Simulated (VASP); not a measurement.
# Li2S: cell size against the level of theory, part 2 of 2

Which functional gives the lattice of Li2S as experiment finds it, and is a dearer one worth its cost? LASPH is on for some levels and off for others; the table marks which. The start is a cell from a database of measured crystal structures.

VASP 6.6.1, plane waves and PAW; the level of theory is named at each step.

So far. Step 2 (Relaxation with PBE): It ends with forces that vanish by symmetry and a pressure of -0.04 GPa. The volume lies -1.2 % from that of the database's start, which holds the thermal and zero-point expansion of its experiment. The conventional cell has a = 5.701 Å. Against its usual tendency, PBE gives a cell smaller than the listed one.

### Step 3. Relaxation with LDA

This step: LDA; plane waves and PAW (Li_sv, S) (VASP 6.6.1).

LDA, the lowest rung, knows the local density alone.

INCAR reads:

```
SYSTEM = Li2S
PREC = Accurate
ENCUT = 700
EDIFF = 1E-06
NELM = 100
ISMEAR = -1
SIGMA = 0.05
LREAL = .FALSE.
ALGO = Normal
GGA = CA
NBANDS = 12
LORBIT = 11
LWAVE = .FALSE.
LCHARG = .FALSE.
KPAR = 2
IBRION = 2
NSW = 60
ISIF = 3
EDIFFG = -0.01
```

POSCAR reads:

```
Li2S
1.0
    0.0000000000      2.8615000000      2.8615000000
    2.8615000000      0.0000000000      2.8615000000
    2.8615000000      2.8615000000      0.0000000000
Li S
2 1
Direct
    0.2500000000      0.2500000000      0.2500000000
    0.7500000000      0.7500000000      0.7500000000
    0.0000000000      0.0000000000      0.0000000000
```

KPOINTS reads:

```
Automatic mesh
0
Gamma
6 6 6
0 0 0
```

PAW data sets: Li_sv and S (PBE family, release 64).

Started as:

```
$ mpirun -np 2 vasp_std
```

Log:

```text
[banner, memory and clock lines left out]
running    2 mpi-ranks, on    1 nodes
 distrk:  each k-point on    1 cores,    2 groups
 distr:  one band on    1 cores,    1 groups

 POSCAR found type information on POSCAR LiS
 POSCAR found :  2 types and       3 ions
|                                                                             |
|               ----> ADVICE to this user running VASP <----                  |
|                                                                             |
|     You enforced a specific xc type in the INCAR file but a different       |
|     [... a line on the potential file left out ...]
|     I HOPE YOU KNOW WHAT YOU ARE DOING!                                     |
|                                                                             |

 LDA part: xc-table for (Slater(with rela. corr.)+CA(PZ))
 , standard interpolation
 POSCAR, INCAR and KPOINTS ok, starting setup
 FFT: planning ... GRIDC
 FFT: planning ... GRID_SOFT
 FFT: planning ... GRID
 WAVECAR not read
 entering main loop
       N       E                     dE             d eps       ncg     rms          rms(c)
DAV:   1     0.497816002530E+02    0.49782E+02   -0.63893E+03   384   0.119E+03
DAV:   2    -0.712071492489E+01   -0.56902E+02   -0.54256E+02   496   0.230E+02
DAV:   3    -0.130926632807E+02   -0.59719E+01   -0.59372E+01   680   0.517E+01
DAV:   4    -0.133313258859E+02   -0.23866E+00   -0.23855E+00   572   0.114E+01
DAV:   5    -0.133368943457E+02   -0.55685E-02   -0.55681E-02   548   0.157E+00    0.304E+00
DAV:   6    -0.130305675953E+02    0.30633E+00   -0.52158E-01   476   0.308E+00    0.200E+00
DAV:   8    -0.129996157606E+02    0.39068E-03   -0.23173E-02   604   0.964E-01    0.494E-01
DAV:   9    -0.129990851199E+02    0.53064E-03   -0.13268E-03   516   0.227E-01    0.230E-01
DAV:  10    -0.129991082848E+02   -0.23165E-04   -0.37194E-04   436   0.127E-01    0.103E-01
DAV:  11    -0.129991040066E+02    0.42782E-05   -0.65586E-05   544   0.595E-02    0.449E-02
DAV:  12    -0.129991011265E+02    0.28801E-05   -0.64145E-06   468   0.186E-02    0.277E-03
DAV:  13    -0.129991014408E+02   -0.31431E-06   -0.20248E-06   404   0.866E-03
   1 F= -.12999101E+02 E0= -.12999101E+02  d E =-.129991E+02
 curvature:   0.00 expect dE= 0.000E+00 dE for cont linesearch  0.000E+00
 trial: gam= 0.00000 g(F)=  0.187E-49 g(S)=  0.417E-01 ort = 0.000E+00 (trialstep = 0.100E+01)
 search vector abs. value=  0.417E-01
 bond charge predicted
       N       E                     dE             d eps       ncg     rms          rms(c)
DAV:   1    -0.131028475366E+02   -0.10375E+00   -0.12613E+00   396   0.753E+00    0.197E+00
DAV:   2    -0.130404887986E+02    0.62359E-01   -0.20555E-01   524   0.294E+00    0.881E-01
DAV:   3    -0.130310872238E+02    0.94016E-02   -0.28438E-02   436   0.972E-01    0.489E-01
DAV:   4    -0.130299507081E+02    0.11365E-02   -0.21271E-03   640   0.288E-01    0.176E-01
DAV:   5    -0.130298258280E+02    0.12488E-03   -0.47404E-04   632   0.133E-01    0.870E-02
DAV:   6    -0.130298194619E+02    0.63660E-05   -0.43652E-05   500   0.556E-02    0.271E-02
DAV:   7    -0.130298161269E+02    0.33350E-05   -0.58147E-06   492   0.237E-02    0.359E-03
DAV:   8    -0.130298161280E+02   -0.10168E-08   -0.72649E-07   300   0.828E-03
   2 F= -.13029816E+02 E0= -.13029816E+02  d E =-.307147E-01
 trial-energy change:   -0.030715  1 .order   -0.030338   -0.041708   -0.018967
 step:   1.7127(harm=  1.8341)  dis= 0.00000  next Energy=   -13.036711 (dE=-0.376E-01)
 bond charge predicted
       N       E                     dE             d eps       ncg     rms          rms(c)
DAV:   1    -0.130743839880E+02   -0.44568E-01   -0.64993E-01   396   0.544E+00    0.141E+00
DAV:   2    -0.130428447711E+02    0.31539E-01   -0.10465E-01   524   0.210E+00    0.638E-01
DAV:   3    -0.130378701804E+02    0.49746E-02   -0.14935E-02   432   0.710E-01    0.349E-01
DAV:   4    -0.130373016793E+02    0.56850E-03   -0.10926E-03   640   0.208E-01    0.129E-01
DAV:   5    -0.130372360300E+02    0.65649E-04   -0.23895E-04   620   0.945E-02    0.632E-02
DAV:   6    -0.130372330303E+02    0.29997E-05   -0.23513E-05   468   0.424E-02    0.228E-02
DAV:   7    -0.130372311091E+02    0.19212E-05   -0.31965E-06   428   0.182E-02    0.271E-03
DAV:   8    -0.130372311082E+02    0.89744E-09   -0.39058E-07   244   0.648E-03
   3 F= -.13037231E+02 E0= -.13037231E+02  d E =-.381297E-01
 curvature:  -0.90 expect dE=-0.342E-04 dE for cont linesearch -0.342E-04
 trial: gam=-0.02929 g(F)=  0.505E-49 g(S)=  0.381E-04 ort = 0.126E-02 (trialstep = 0.114E+01)
 search vector abs. value=  0.348E-07
 reached required accuracy - stopping structural energy minimisation
```

Run time: 22 s. Hardware: 2 MPI ranks of Intel Xeon Platinum 8488C (Sapphire Rapids), shared host; peak memory 0.34 GiB.

Parts of OUTCAR (step 3):

```text
The static configuration has the point symmetry O_h .

 Found     16 irreducible k-points:

   NELECT =      12.0000    total number of electrons

 E-fermi :   2.8072

 k-point     1 :       0.0000    0.0000    0.0000
  band No.  band energies     occupation
    ...
      2     -41.2055      2.00000
      3      -9.4649      2.00000
      4       1.6872      2.00000
      5       1.6872      2.00000
      6       1.6872      2.00000
      7       6.0895      0.00000
      8       7.7257      0.00000
      9       7.7257      0.00000
     10       7.7257      0.00000
     11      13.0226      0.00000
    ...

 k-point     2 :       0.1667    0.0000    0.0000
  band No.  band energies     occupation
    ...
      2     -41.2095      2.00000
      3      -9.3558      2.00000
      4       0.6351      2.00000
      5       1.5183      2.00000
      6       1.5183      2.00000
      7       6.7377      0.00000
      8       8.1279      0.00000
      9       8.1279      0.00000
     10       8.4604      0.00000
     11      11.6535      0.00000
    ...

  Total       -0.0280869     -0.0280869     -0.0280869      0.0000000      0.0000000      0.0000000
  in kB       -1.0380100     -1.0380100     -1.0380100      0.0000000      0.0000000      0.0000000
  external PRESSURE =      -1.0380100 kB  Pullay stress =       0.0000000 kB

  energy-cutoff  :      700.00
  volume of cell :       43.35
      direct lattice vectors                 reciprocal lattice vectors
     0.000000000  2.788223364  2.788223364    -0.179325662  0.179325662  0.179325662
     2.788223364  0.000000000  2.788223364     0.179325662 -0.179325662  0.179325662
     2.788223364  2.788223364  0.000000000     0.179325662  0.179325662 -0.179325662

 POSITION                                       TOTAL-FORCE (eV/Angst)
 -----------------------------------------------------------------------------------
      1.39411      1.39411      1.39411        -0.000000     -0.000000     -0.000000
      4.18234      4.18234      4.18234         0.000000      0.000000      0.000000
      0.00000      0.00000      0.00000        -0.000000     -0.000000     -0.000000
 -----------------------------------------------------------------------------------
    total drift:                                0.000000      0.000000      0.000000

  FREE ENERGIE OF THE ION-ELECTRON SYSTEM (eV)
  ---------------------------------------------------
  free  energy   TOTEN  =       -13.0372311082 eV

  energy  without entropy=      -13.0372311082  energy(sigma->0) =      -13.03723111

 total charge
# of ion       s       p       d       tot
------------------------------------------
    1        2.027   0.087   0.000   2.114
    2        2.027   0.087   0.000   2.114
    3        1.293   2.479   0.000   3.772
--------------------------------------------------
tot          5.346   2.654   0.000   8.000

[... 8 parts as in an earlier step ...]

[... 5 further parts left out ...]
```

CONTCAR:

```
Li2S
   1.00000000000000
     0.0000000000000000    2.7882233642801344    2.7882233642801340
     2.7882233642801344    0.0000000000000000    2.7882233642801340
     2.7882233642801344    2.7882233642801344    0.0000000000000000
  Li              S
     2     1
Direct
     0.2500000000000000    0.2500000000000000    0.2500000000000000
     0.7500000000000000    0.7500000000000000    0.7500000000000000
     0.0000000000000000    0.0000000000000000    0.0000000000000000
```

The PAW data sets were made with PBE, though LDA sets exist; this is a small mismatch.

The steps of the relaxation:

```
step  energy less that of the first step (eV)  largest force (eV/Å)  pressure (GPa)  volume (Å³)
   1                                   0.0000                0.0000           -3.18        46.86
   2                                  -0.0307                0.0000           -1.51        44.79
   3                                  -0.0381                0.0000           -0.10        43.35
```

```
conventional cell, symmetrised  before  after  change
                         a (Å)   5.723  5.576  -2.6 %
                         b (Å)   5.723  5.576  -2.6 %
                         c (Å)   5.723  5.576  -2.6 %
              volume (Å³/atom)   15.62  14.45  -7.5 %
```

Final coordinates:

```
Li S
1.0
     0.00000    2.78822    2.78822
     2.78822    0.00000    2.78822
     2.78822    2.78822    0.00000
Li S
2 1
Cartesian
  1.3941 1.3941 1.3941
  4.1823 4.1823 4.1823
  0.0000 0.0000 0.0000
```

Numbers from this step:

* free energy (TOTEN): -13.04 eV
* Fermi energy: 2.807 eV
* pressure: -0.1038 GPa
* SCF cycles over all ionic steps: 29
* gap on the k-mesh: 3.122 eV
* least direct gap on the k-mesh: 4.402 eV

It ends at 14.45 Å³/atom, -7.5 % from the start, with -0.10 GPa left. The conventional cell has a = 5.576 Å.

### Step 4. Relaxation with r2SCAN

This step: r2SCAN; plane waves and PAW (Li_sv, S) (VASP 6.6.1).

r2SCAN adds the kinetic-energy density, costs more than a GGA and is run with LASPH.

INCAR, as its differences from that of step 3:

```diff
@@ -9,3 +9,4 @@
 ALGO = Normal
-GGA = CA
+METAGGA = R2SCAN
+LASPH = .TRUE.
 NBANDS = 12
```

POSCAR is that of step 3.

KPOINTS is that of step 3.

Started as:

```
$ mpirun -np 2 vasp_std
```

Log:

```text
[banner, memory and clock lines left out]
running    2 mpi-ranks, on    1 nodes
[...]
[... a notice as in an earlier step ...]

 LDA part: xc-table for (None), standard interpolation
 POSCAR, INCAR and KPOINTS ok, starting setup
[...]
entering main loop
       N       E                     dE             d eps       ncg     rms          rms(c)
DAV:   1     0.475731355329E+02    0.47573E+02   -0.66066E+03   384   0.123E+03
DAV:   2    -0.121893614402E+02   -0.59762E+02   -0.57041E+02   496   0.240E+02
DAV:   3    -0.191588626705E+02   -0.69695E+01   -0.69281E+01   696   0.566E+01
DAV:   4    -0.194152583971E+02   -0.25640E+00   -0.25625E+00   548   0.129E+01
[...]
DAV:  11    -0.173812777129E+02   -0.70848E-04   -0.29386E-04   436   0.135E-01    0.253E-01
DAV:  12    -0.173812428123E+02    0.34901E-04   -0.68844E-05   444   0.765E-02    0.166E-02
DAV:  13    -0.173812428997E+02   -0.87417E-07   -0.16727E-06   484   0.148E-02
   1 F= -.17381243E+02 E0= -.17381243E+02  d E =-.173812E+02
[...]
DAV:   7    -0.173839789000E+02   -0.10244E-05   -0.12469E-07   244   0.470E-03    0.154E-03
DAV:   8    -0.173839790180E+02   -0.11803E-06   -0.23780E-08   228   0.170E-03
   2 F= -.17383979E+02 E0= -.17383979E+02  d E =-.273612E-02
 trial-energy change:   -0.002736  1 .order   -0.002710   -0.003696   -0.001724
 step:   1.7666(harm=  1.8742)  dis= 0.00000  next Energy=   -17.384652 (dE=-0.341E-02)
[...]
N       E                     dE             d eps       ncg     rms          rms(c)
DAV:   1    -0.173876866202E+02   -0.37077E-02   -0.57047E-02   392   0.163E+00    0.431E-01
DAV:   2    -0.173851211689E+02    0.25655E-02   -0.90965E-03   560   0.686E-01    0.229E-01
DAV:   3    -0.173847216957E+02    0.39947E-03   -0.14073E-03   440   0.223E-01    0.112E-01
DAV:   4    -0.173847050103E+02    0.16685E-04   -0.42891E-05   512   0.557E-02    0.807E-02
DAV:   5    -0.173846985465E+02    0.64638E-05   -0.15679E-05   676   0.405E-02    0.132E-02
DAV:   6    -0.173846969261E+02    0.16204E-05   -0.19470E-06   460   0.146E-02    0.776E-03
DAV:   7    -0.173846975275E+02   -0.60135E-06   -0.10063E-07   232   0.441E-03
   3 F= -.17384698E+02 E0= -.17384698E+02  d E =-.345463E-02
[...]
reached required accuracy - stopping structural energy minimisation
```

Run time: 84 s. Hardware: 2 MPI ranks; peak memory 0.41 GiB; 2.8 min of CPU time.

From OUTCAR (step 4):

```text
  Total       -0.0079190     -0.0079190     -0.0079190      0.0000000      0.0000000      0.0000000
  in kB       -0.2772381     -0.2772381     -0.2772381      0.0000000      0.0000000      0.0000000
  external PRESSURE =      -0.2772381 kB  Pullay stress =       0.0000000 kB

 POSITION                                       TOTAL-FORCE (eV/Angst)
 -----------------------------------------------------------------------------------
      1.41950      1.41950      1.41950        -0.000000     -0.000000     -0.000000
      4.25850      4.25850      4.25850         0.000000      0.000000      0.000000
     -0.00000      0.00000      0.00000        -0.000000     -0.000000     -0.000000
 -----------------------------------------------------------------------------------
    total drift:                                0.000000      0.000000      0.000000

  FREE ENERGIE OF THE ION-ELECTRON SYSTEM (eV)
  ---------------------------------------------------
  free  energy   TOTEN  =       -17.3846975275 eV

  energy  without entropy=      -17.3846975275  energy(sigma->0) =      -17.38469753

[... 2 parts as in an earlier step ...]

[... 2 further parts left out ...]
[key lines of the parts left out:]
E-fermi :   2.3139
```

The PAW data sets were made with PBE, which is usual practice but a small mismatch for other functionals.

Relaxation path:

```
step  energy less that of the first step (eV)  largest force (eV/Å)  pressure (GPa)  volume (Å³)
   1                                   0.0000                0.0000           -0.95        46.86
   2                                  -0.0027                0.0000           -0.45        46.24
   3                                  -0.0035                0.0000           -0.03        45.76
```

```
conventional cell, symmetrised  before  after  change
                         a (Å)   5.723  5.678  -0.8 %
                         b (Å)   5.723  5.678  -0.8 %
                         c (Å)   5.723  5.678  -0.8 %
              volume (Å³/atom)   15.62  15.25  -2.3 %
```

The relaxed structure:

```xyz
3
Lattice="0.0000 2.8390 2.8390 2.8390 0.0000 2.8390 2.8390 2.8390 0.0000" Properties=species:S:1:pos:R:3 pbc="T T T"
Li    1.4195    1.4195    1.4195
Li    4.2585    4.2585    4.2585
S     0.0000    0.0000    0.0000
```

It ends at 15.25 Å³/atom, -2.3 % from the start, with -0.03 GPa left. The conventional cell has a = 5.678 Å.

### Step 5. Relaxation with PBE + D3(BJ)

This step: PBE with D3(BJ); plane waves and PAW (Li_sv, S) (VASP 6.6.1).

A dispersion term adds the long-range attraction that semilocal functionals lack. D3 with Becke-Johnson damping keeps a finite attraction at short range.

INCAR, as its differences from that of step 4:

```diff
@@ -9,4 +9,4 @@
 ALGO = Normal
-METAGGA = R2SCAN
-LASPH = .TRUE.
+GGA = PE
+IVDW = 12
 NBANDS = 12
```

POSCAR is that of step 4.

KPOINTS is that of step 4.

Started as:

```
$ mpirun -np 2 vasp_std
```

Log:

```text
[... set-up lines as in an earlier step ...]
 entering main loop
       N       E                     dE             d eps       ncg     rms          rms(c)
[... 14 cycles as in an earlier step ...]
   1 F= -.12770679E+02 E0= -.12770679E+02  d E =-.127707E+02
[...]
2 F= -.12805722E+02 E0= -.12805722E+02  d E =-.350432E-01
[...]
3 F= -.12813939E+02 E0= -.12813939E+02  d E =-.432604E-01
[...]
4 F= -.12813976E+02 E0= -.12813976E+02  d E =-.432972E-01
[...]
reached required accuracy - stopping structural energy minimisation
```

Elapsed: 33 s, on 2 MPI ranks; peak memory 0.41 GiB.

From OUTCAR (step 5):

```text
 Edisp (eV)   -0.84843

 Edisp (eV)   -0.85078

  Total       0.00278     0.00278     0.00278     0.00000     0.00000     0.00000
  in kB       0.10343     0.10343     0.10343     0.00000     0.00000     0.00000
  external pressure =        0.10 kB  Pullay stress =        0.00 kB

 POSITION                                       TOTAL-FORCE (eV/Angst)
 -----------------------------------------------------------------------------------
      1.39084      1.39084      1.39084         0.000000      0.000000      0.000000
      4.17251      4.17251      4.17251        -0.000000     -0.000000     -0.000000
      2.78168      5.56335      2.78168        -0.000000      0.000000     -0.000000
 -----------------------------------------------------------------------------------
    total drift:                                0.000000      0.000000      0.000000

  FREE ENERGIE OF THE ION-ELECTRON SYSTEM (eV)
  ---------------------------------------------------
  free  energy   TOTEN  =       -12.8139758423 eV

  energy  without entropy=      -12.8139758423  energy(sigma->0) =      -12.81397584

[... 2 parts as in an earlier step ...]

[... 2 further parts left out ...]
[key lines of the parts left out:]
E-fermi :   2.9664
```

After so large a change of volume the plane waves of the start cell no longer fit, so the final stress carries a basis-set error.

The steps of the relaxation:

```
step  energy less that of the first step (eV)  largest force (eV/Å)  pressure (GPa)  volume (Å³)
   1                                   0.0000                0.0000           -3.40        46.86
   2                                  -0.0350                0.0000           -1.61        44.65
   3                                  -0.0433                0.0000           -0.12        43.16
   4                                  -0.0433                0.0000            0.01        43.05
```

```
conventional cell, symmetrised  before  after  change
                         a (Å)   5.723  5.563  -2.8 %
                         b (Å)   5.723  5.563  -2.8 %
                         c (Å)   5.723  5.563  -2.8 %
              volume (Å³/atom)   15.62  14.35  -8.1 %
```

Final coordinates:

```xyz
3
Lattice="0.0000 2.7817 2.7817 2.7817 0.0000 2.7817 2.7817 2.7817 0.0000" Properties=species:S:1:pos:R:3 pbc="T T T"
Li    1.3908    1.3908    1.3908
Li    4.1725    4.1725    4.1725
S     0.0000    0.0000    0.0000
```

It ends at 14.35 Å³/atom, -8.1 % from the start, with 0.01 GPa left. The conventional cell has a = 5.563 Å. Against plain PBE, the dispersion term moves a by -2.4 %.

### Step 6. The cells as a table

This step: relaxed cells at several levels; plane waves and PAW (VASP 6.6.1).

Derived from the runs above.

Lengths are those of the conventional cell; cost is the wall time of each run, as given at its step, times its ranks, without the set-up around it; LASPH differs between rows, which moves results and costs too. Results by level, by row:

```
       level  volume (Å³/atom)  change from the start (%)  a (Å)  cost (core minutes)  LASPH
         PBE             15.44                       -1.2  5.701                0.767    off
         LDA             14.45                       -7.5  5.576                0.733    off
      r2SCAN             15.25                       -2.3  5.678                  2.8     on
PBE + D3(BJ)             14.35                       -8.1  5.563                  1.1    off
```

### Step 7. Results

```yaml
volume_pbe: 15.44 Å³/atom
volume_lda: 14.45 Å³/atom
volume_r2scan: 15.25 Å³/atom
volume_pbe_d3_bj: 14.35 Å³/atom
```

What this shows: For Li2S the levels give volumes between 14.35 Å³/atom (PBE + D3(BJ)) and 15.44 Å³/atom (PBE), a spread of 7.6 %, while the cost of the finished runs spans a factor of 3.8. Against the volume of the start, a cell from experiment, PBE comes nearest (-1.2 %) and PBE + D3(BJ) lies farthest (-8.1 %); thermal expansion is in that cell alone. Within 2 % of it: PBE. The costs hold the number of ionic steps as well as the price of the functional. Adding D3(BJ) to PBE changes the volume by -7.1 % (a by -2.4 %). Within 0.02 Å all end in space group Fm-3m; the runs can't lower the symmetry of the start. LASPH is on for some levels and off for others, so differences between them are not the functional's alone. Each is a single relaxation on the plane waves of the start cell, so larger changes of volume carry a basis-set error that was not tested here. Zero-point and thermal expansion are not included.

[Lines on the potential files, build, host, timing and source positions are cut from VASP's logs without a mark.]

[Logs are printed without paths, hosts, clocks, repeated set-up lines and the standing remarks that a program may print on its own settings, such as how far it seeks lower states.]

[Hosts, paths, dates, database ids (printed as entryN), source tags and the programs' standing remarks are cut or masked in the printed files.]

[A measured line is paired with the nearest computed mode of its activity, which favours agreement.]

[In band tables of VASP the shares of atoms and orbitals are scaled to a sum of 1 inside the atoms' spheres.]
